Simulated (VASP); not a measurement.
# NbRh (Cm) in VASP: electric field gradients with r2SCAN

Aim: the electric field gradients of NbRh with r2SCAN.

Everything below comes from runs of VASP 6.6.1. Logs are shortened: lines on timing, memory, paths and dates and some standing lists are left out, and cuts for length are marked.

### Step 1. The cell of the first run

The structure is monoclinic, space group Cm (No. 8). The conventional cell has a = 4.019 Å, b = 4.019 Å, c = 3.809 Å, α = 90.00°, β = 90.00°, γ = 90.00°. Nb (site symmetry m) has 3 Rh at 1.77 to 2.46 Å within 2.5 Å. Rh (site symmetry m) has 3 Nb at 1.77 to 2.46 Å within 2.5 Å.

### Step 2. Electric field gradients, r2SCAN (shortest bond scaled by 0.64)

Input file POSCAR:

```
NbRh
1.0
    2.8420000000      0.0000000000      0.0000000000
    0.0000000000      2.8420000000      0.0000000000
    0.0000000000      0.0000000000      3.8090000000
Nb Rh
1 1
Direct
   -0.0900000000     -0.0900000000     -0.0900000000
    0.5900000000      0.5900000000      0.5900000000
```

Input file INCAR.step1:

```
SYSTEM = NbRh
PREC = Accurate
ENCUT = 520
ISMEAR = -1
SIGMA = 0.05
LREAL = .False.
LASPH = .True.
NELM = 80
NBANDS = 21
GGA = PE
ALGO = Normal
EDIFF = 1E-4
LWAVE = .True.
LCHARG = .False.
```

Input file INCAR.step2:

```
SYSTEM = NbRh
PREC = Accurate
ENCUT = 520
EDIFF = 1E-8
ISMEAR = -1
SIGMA = 0.05
LREAL = .False.
LASPH = .True.
NELM = 80
ALGO = Normal
ISIF = 2
LWAVE = .False.
LCHARG = .False.
METAGGA = R2SCAN
LMIXTAU = .True.
LEFG = .True.
NBANDS = 21
ISTART = 1
```

Input file KPOINTS:

```
Automatic mesh
0
Gamma
  11 11 8
  0 0 0
```

Potentials or basis: VASP PAW PBE potentials, release 64 (Nb_sv, Rh_pv).

On the command line:

```sh
cat potpaw_PBE.64/Nb_sv/POTCAR potpaw_PBE.64/Rh_pv/POTCAR > POTCAR
cp INCAR.step1 INCAR
mpirun -np 1 vasp_std > vasp.out
cp INCAR.step2 INCAR
mpirun -np 1 vasp_std > vasp.out
```

OUTCAR:

```text
SYSTEM = NbRh
   PREC = Accurate
   ENCUT = 520
   EDIFF = 1E-8
   ISMEAR = -1
   LREAL = .False.
   LASPH = .True.
   NELM = 80
   ISIF = 2
   METAGGA = R2SCAN
   ISTART = 1

 ion  position               nearest neighbor table
   1  0.910  0.910  0.910-   2 1.77   2 2.46   2 2.46   2 2.89   2 2.99
   2  0.590  0.590  0.590-   1 1.77   1 2.46   1 2.46   1 2.89   1 2.99

  LATTYP: Found a simple tetragonal cell.
 ALAT       =     2.8420000000
 C/A-ratio  =     1.3402533427

  Lattice vectors:

 A1 = (   2.8420000000,   0.0000000000,   0.0000000000)
 A2 = (   0.0000000000,   2.8420000000,   0.0000000000)
 A3 = (   0.0000000000,   0.0000000000,   3.8090000000)

Analysis of symmetry for initial positions (statically):
=====================================================================
 Subroutine PRICEL returns:
 Original cell was already a primitive cell.

 Routine SETGRP: Setting up the symmetry group for a
 simple tetragonal supercell.

 Subroutine GETGRP returns: Found  2 space group operations
 (whereof  2 operations were pure point group operations)
 out of a pool of 16 trial point group operations.

The static configuration has the point symmetry C_1h.

Analysis of symmetry for dynamics (positions and initial velocities):
=====================================================================
 Subroutine PRICEL returns:
 Original cell was already a primitive cell.

 Routine SETGRP: Setting up the symmetry group for a
 simple tetragonal supercell.

 Subroutine GETGRP returns: Found  2 space group operations
 (whereof  2 operations were pure point group operations)
 out of a pool of 16 trial point group operations.

The dynamic configuration has the point symmetry C_1h.

 Subroutine INISYM returns: Found  2 space group operations
 (whereof  2 operations are pure point group operations),
 and found     1 'primitive' translations

----------------------------------------------------------------------------------------

                                     Primitive cell

  volume of cell :      30.7652

  direct lattice vectors                    reciprocal lattice vectors
     2.842000000  0.000000000  0.000000000     0.351864884  0.000000000  0.000000000
     0.000000000  2.842000000  0.000000000     0.000000000  0.351864884  0.000000000
     0.000000000  0.000000000  3.809000000     0.000000000  0.000000000  0.262536099

  length of vectors
     2.842000000  2.842000000  3.809000000     0.351864884  0.351864884  0.262536099

  position of ions in fractional coordinates (direct lattice)
     0.910000000  0.910000000  0.910000000
     0.590000000  0.590000000  0.590000000

  ion indices of the primitive-cell ions
   primitive index   ion index
                 1           1
                 2           2

----------------------------------------------------------------------------------------

 KPOINTS: Automatic mesh

Automatic generation of k-mesh.
 Grid dimensions read from file:
 generate k-points for:   11   11    8

 Generating k-lattice:

  Cartesian coordinates                     Fractional coordinates (reciprocal lattice)
     0.031987717  0.000000000  0.000000000     0.090909091  0.000000000  0.000000000
     0.000000000  0.031987717  0.000000000     0.000000000  0.090909091  0.000000000
     0.000000000  0.000000000  0.032817012     0.000000000  0.000000000  0.125000000

  Length of vectors
     0.031987717  0.031987717  0.032817012

  Shift w.r.t. Gamma in fractional coordinates (k-lattice)
     0.000000000  0.000000000  0.000000000

 Subroutine IBZKPT returns following result:
 ===========================================

 Found    270 irreducible k-points:

 Following reciprocal coordinates:
            Coordinates               Weight
  0.000000  0.000000  0.000000      1.000000
  0.090909  0.000000  0.000000      4.000000
  0.181818  0.000000  0.000000      4.000000
  0.272727  0.000000  0.000000      4.000000
  0.363636  0.000000  0.000000      4.000000
  0.454545  0.000000  0.000000      4.000000
[... 16 lines left out ...]
  0.454545  0.181818  0.000000      4.000000
 -0.181818  0.454545  0.000000      4.000000
 [... further k-points ...]
   k-points           NKPTS =    270   k-points in BZ     NKDIM =    270   number of bands    NBANDS=     21
   number of dos      NEDOS =    301   number of ions     NIONS =      2
   total plane-waves  NPLWV =  16128
   dimension x,y,z NGX =    24 NGY =   24 NGZ =   28
   dimension x,y,z NGXF=    48 NGYF=   48 NGZF=   56
   ions per type =               1   1
   NGX,Y,Z   is equivalent  to a cutoff of  14.04, 14.04, 12.22 a.u.
   NGXF,Y,Z  is equivalent  to a cutoff of  28.08, 28.08, 24.44 a.u.
 SYSTEM =  NbRh
   PREC   = accura    normal or accurate (medium, high low for compatibility)
   ISTART =      1    job   : 0-new  1-cont  2-samecut
   ICHARG =      0    charge: 1-file 2-atom 10-const
   ISPIN  =      1    spin polarized calculation?
   LNONCOLLINEAR =      F non collinear calculations
   LSORBIT =      F    spin-orbit coupling
   LASPH  =      T    aspherical Exc in radial PAW
   ENCUT  =  520.0 eV  38.22 Ry    6.18 a.u.   5.28  5.28  7.08*2*pi/ulx,y,z
   NELM   =     80;   NELMIN=  2; NELMDL=  0     # of ELM steps
   EDIFF  = 0.1E-07   stopping-criterion for ELM
   LREAL  =      F    real-space projection
   EDIFFG = 0.1E-06   stopping-criterion for IOM
   NSW    =      0    number of steps for IOM
   IBRION =     -1    ionic relax: 0-MD 1-quasi-New 2-CG
   NFREE  =      0    steps in history (QN), initial steepest desc. (CG)
   ISIF   =      2    stress and relaxation
   ISYM   =      2    0-nonsym 1-usesym 2-fastsym
   POTIM  = 0.5000    time-step for ionic-motion
   TEBEG  =    0.0;   TEEND  =   0.0 temperature during run
   PSTRESS=    0.0 pullay stress
   NELECT =      28.0000    total number of electrons
   NUPDOWN=      -1.0000    fix difference up-down
   EMIN   =  10.00;   EMAX   =-10.00  energy-range for DOS
   EFERMI =   0.00;   METHOD = LEGACY
   ISMEAR =    -1;   SIGMA  =   0.05  broadening in eV -4-tet -1-fermi 0-gaus
   EFERMI_NEDOS =   21; number of points for ismear=-14 and -15
   IALGO  =     38    algorithm
   IMIX   =      4    mixing-type and parameters
     AMIX     =   0.40;   BMIX     =  1.00
     AMIX_MAG =   1.60;   BMIX_MAG =  1.00
  volume/ion in A,a.u.               =      15.38       103.81
  Fermi-wavevector in a.u.,A,eV,Ry     =   1.586504  2.998058 34.245789  2.516995
  Thomas-Fermi vector in A             =   2.685805
   LORBIT       =      0    0 simple, 1 ext, 2 COOP (PROOUT), +10 PAW based schemes
   METAGGA = R2SCAN    functional components
   LHFCALC =     F    Hartree Fock is set to
   AEXX    =    0.0000 exact exchange contribution
   IVDW    =     0    specifies the selected vdW correction
   LEPSILON=     F    determine dielectric tensor
   LRPA    =     F    only Hartree local field effects (RPA)
 non-spin polarized calculation
  energy-cutoff  :      520.00
  volume of cell :       30.77
 maximum number of plane-waves:       842
 NGX is ok and might be reduce to    24
   NGX = 11   NGY = 11   NGZ = 15

 number of electron      28.0000006 magnetization

 Free energy of the ion-electron system (eV)
  ---------------------------------------------------
  ext. energy  EPLUGINS =         0.00000000
  ---------------------------------------------------
  free energy    TOTEN  =       -42.41535447 eV

  energy without entropy =      -42.39865655  energy(sigma->0) =      -42.40700551

 E-fermi :  12.8505     XC(G=0): -14.0837

 val. band max:       12.8492296441   @ k =   0.0000   0.0000   0.1250
 cond. band min:      12.8583159716   @ k =  -0.2727  -0.0909   0.3750
 fundamental gap:      0.0090863275
 Fermi energy:        12.8504935834

 k-point     1 :       0.0000    0.0000    0.0000
  band No.  band energies     occupation
      1     -45.4461      2.00000
      2     -37.7698      2.00000
      3     -36.6468      2.00000
      4     -36.5667      2.00000
      5     -19.8247      2.00000
      6     -19.5313      2.00000
[... 13 lines left out ...]
     20      24.0586      0.00000
     21      27.8167      0.00000

 k-point     2 :       0.0909    0.0000    0.0000
  band No.  band energies     occupation
      1     -45.4394      2.00000
      2     -37.7752      2.00000
      3     -36.6576      2.00000
      4     -36.5705      2.00000
      5     -19.8202      2.00000
      6     -19.5945      2.00000
[... 520 lines left out ...]
 k-point    24 :      -0.1818    0.4545    0.0000
  band No.  band energies     occupation
      1     -45.3305      2.00000
      2     -37.8488      2.00000
      3     -36.8505      2.00000
      4     -36.6100      2.00000
      5     -20.3519      2.00000
      6     -19.7751      2.00000
[... 13 lines left out ...]
     20      23.5761      0.00000
     21      25.6861      0.00000

 [... further k-points ...]

------------------------ aborting loop because EDIFF is reached ----------------------------------------

  FORCE on cell =-STRESS in cart. coord.  units (eV):
  Direction    XX          YY          ZZ          XY          YZ          ZX
  --------------------------------------------------------------------------------------
  -------------------------------------------------------------------------------------
  Total       23.0632702     23.0632702     24.4134439      8.9970161     14.8335421     14.8335341
  in kB     1201.0811474   1201.0811474   1271.3950325    468.5435457    772.4961656    772.4957451
  external PRESSURE =    1224.5191091 kB  Pullay stress =       0.0000000 kB

 VOLUME and BASIS-vectors are now :
 -----------------------------------------------------------------------------
  energy-cutoff  :      520.00
  volume of cell :       30.77
      direct lattice vectors                 reciprocal lattice vectors
     2.842000000  0.000000000  0.000000000     0.351864884  0.000000000  0.000000000
     0.000000000  2.842000000  0.000000000     0.000000000  0.351864884  0.000000000
     0.000000000  0.000000000  3.809000000     0.000000000  0.000000000  0.262536099

 POSITION                                       TOTAL-FORCE (eV/Angst)
 -----------------------------------------------------------------------------------
      2.58622      2.58622      3.46619        13.061813     13.061813     20.571041
      1.67678      1.67678      2.24731       -13.061813    -13.061813    -20.571041
 -----------------------------------------------------------------------------------
    total drift:                                0.000211      0.000211     -0.000183

  FREE ENERGIE OF THE ION-ELECTRON SYSTEM (eV)
  ---------------------------------------------------
  free  energy   TOTEN  =       -42.4153544707 eV

  energy  without entropy=      -42.3986565523  energy(sigma->0) =      -42.40700551

 Electric field gradients (V/A^2)
---------------------------------------------------------------------
 ion       V_xx      V_yy      V_zz      V_xy      V_xz      V_yz
---------------------------------------------------------------------
   1      -1.924    -1.924     3.848    73.968   105.077   105.077
   2      -0.458    -0.458     0.916    54.445   163.915   163.915
---------------------------------------------------------------------

 Electric field gradients after diagonalization (V/A^2)
 (convention: |V_zz| > |V_xx| > |V_yy|)
----------------------------------------------------------------------
 ion       V_xx      V_yy      V_zz     asymmetry (V_yy - V_xx)/ V_zz
----------------------------------------------------------------------
   1    -114.517   -75.892   190.409       0.203
   2    -205.874   -54.903   260.777       0.579
----------------------------------------------------------------------

           NMR quadrupolar parameters

 Cq : quadrupolar parameter    Cq=e*Q*V_zz/h
 eta: asymmetry parameters     (V_yy - V_xx)/ V_zz
 Q  : nuclear electric quadrupole moment in mb (millibarn)
----------------------------------------------------------------------
 ion       Cq(MHz)       eta       Q (mb)
----------------------------------------------------------------------
   1       0.460       0.203       1.000
   2       0.631       0.579       1.000
----------------------------------------------------------------------
```

It took 3.2 min on 1 thread of Intel Xeon 6975P-C (Granite Rapids), shared host; peak memory 0.29 GiB.

Results:

```
Free energy                             : -42.4154 eV
Pressure                                : 122.5 GPa
Largest force                           : 27.648 eV/Å
Band gap on the k mesh                  : zero (bands 14 and 15 overlap by 1.44 eV)
Largest electric field gradient by atom : Nb +190.4; Rh +260.8 V/Å²
```

Forces on the atoms (eV/Å):
```
Nb   13.062  13.062  20.571
Rh  -13.062 -13.062 -20.571
```

Stress tensor (GPa, compression positive):
```
120.11  46.85  77.25
 46.85 120.11  77.25
 77.25  77.25 127.14
```

Electric field gradients, principal values (V/Å²):
```csv
atom,least,middle,greatest (by size)
1 Nb,-75.892,-114.517,190.409
2 Rh,-54.903,-205.874,260.777
```

Caveat: the cell differs from its parent crystal (shortest bond scaled by 0.64); atoms lie so close that the PAW spheres overlap strongly, which falsifies energies and pressures; the cell stands under pressure; without QUAD_EFG the Cq values of the log hold for a quadrupole moment of 1 mb, not for the nuclei; the PAW data sets were made with another functional, which shifts forces and pressure a little.
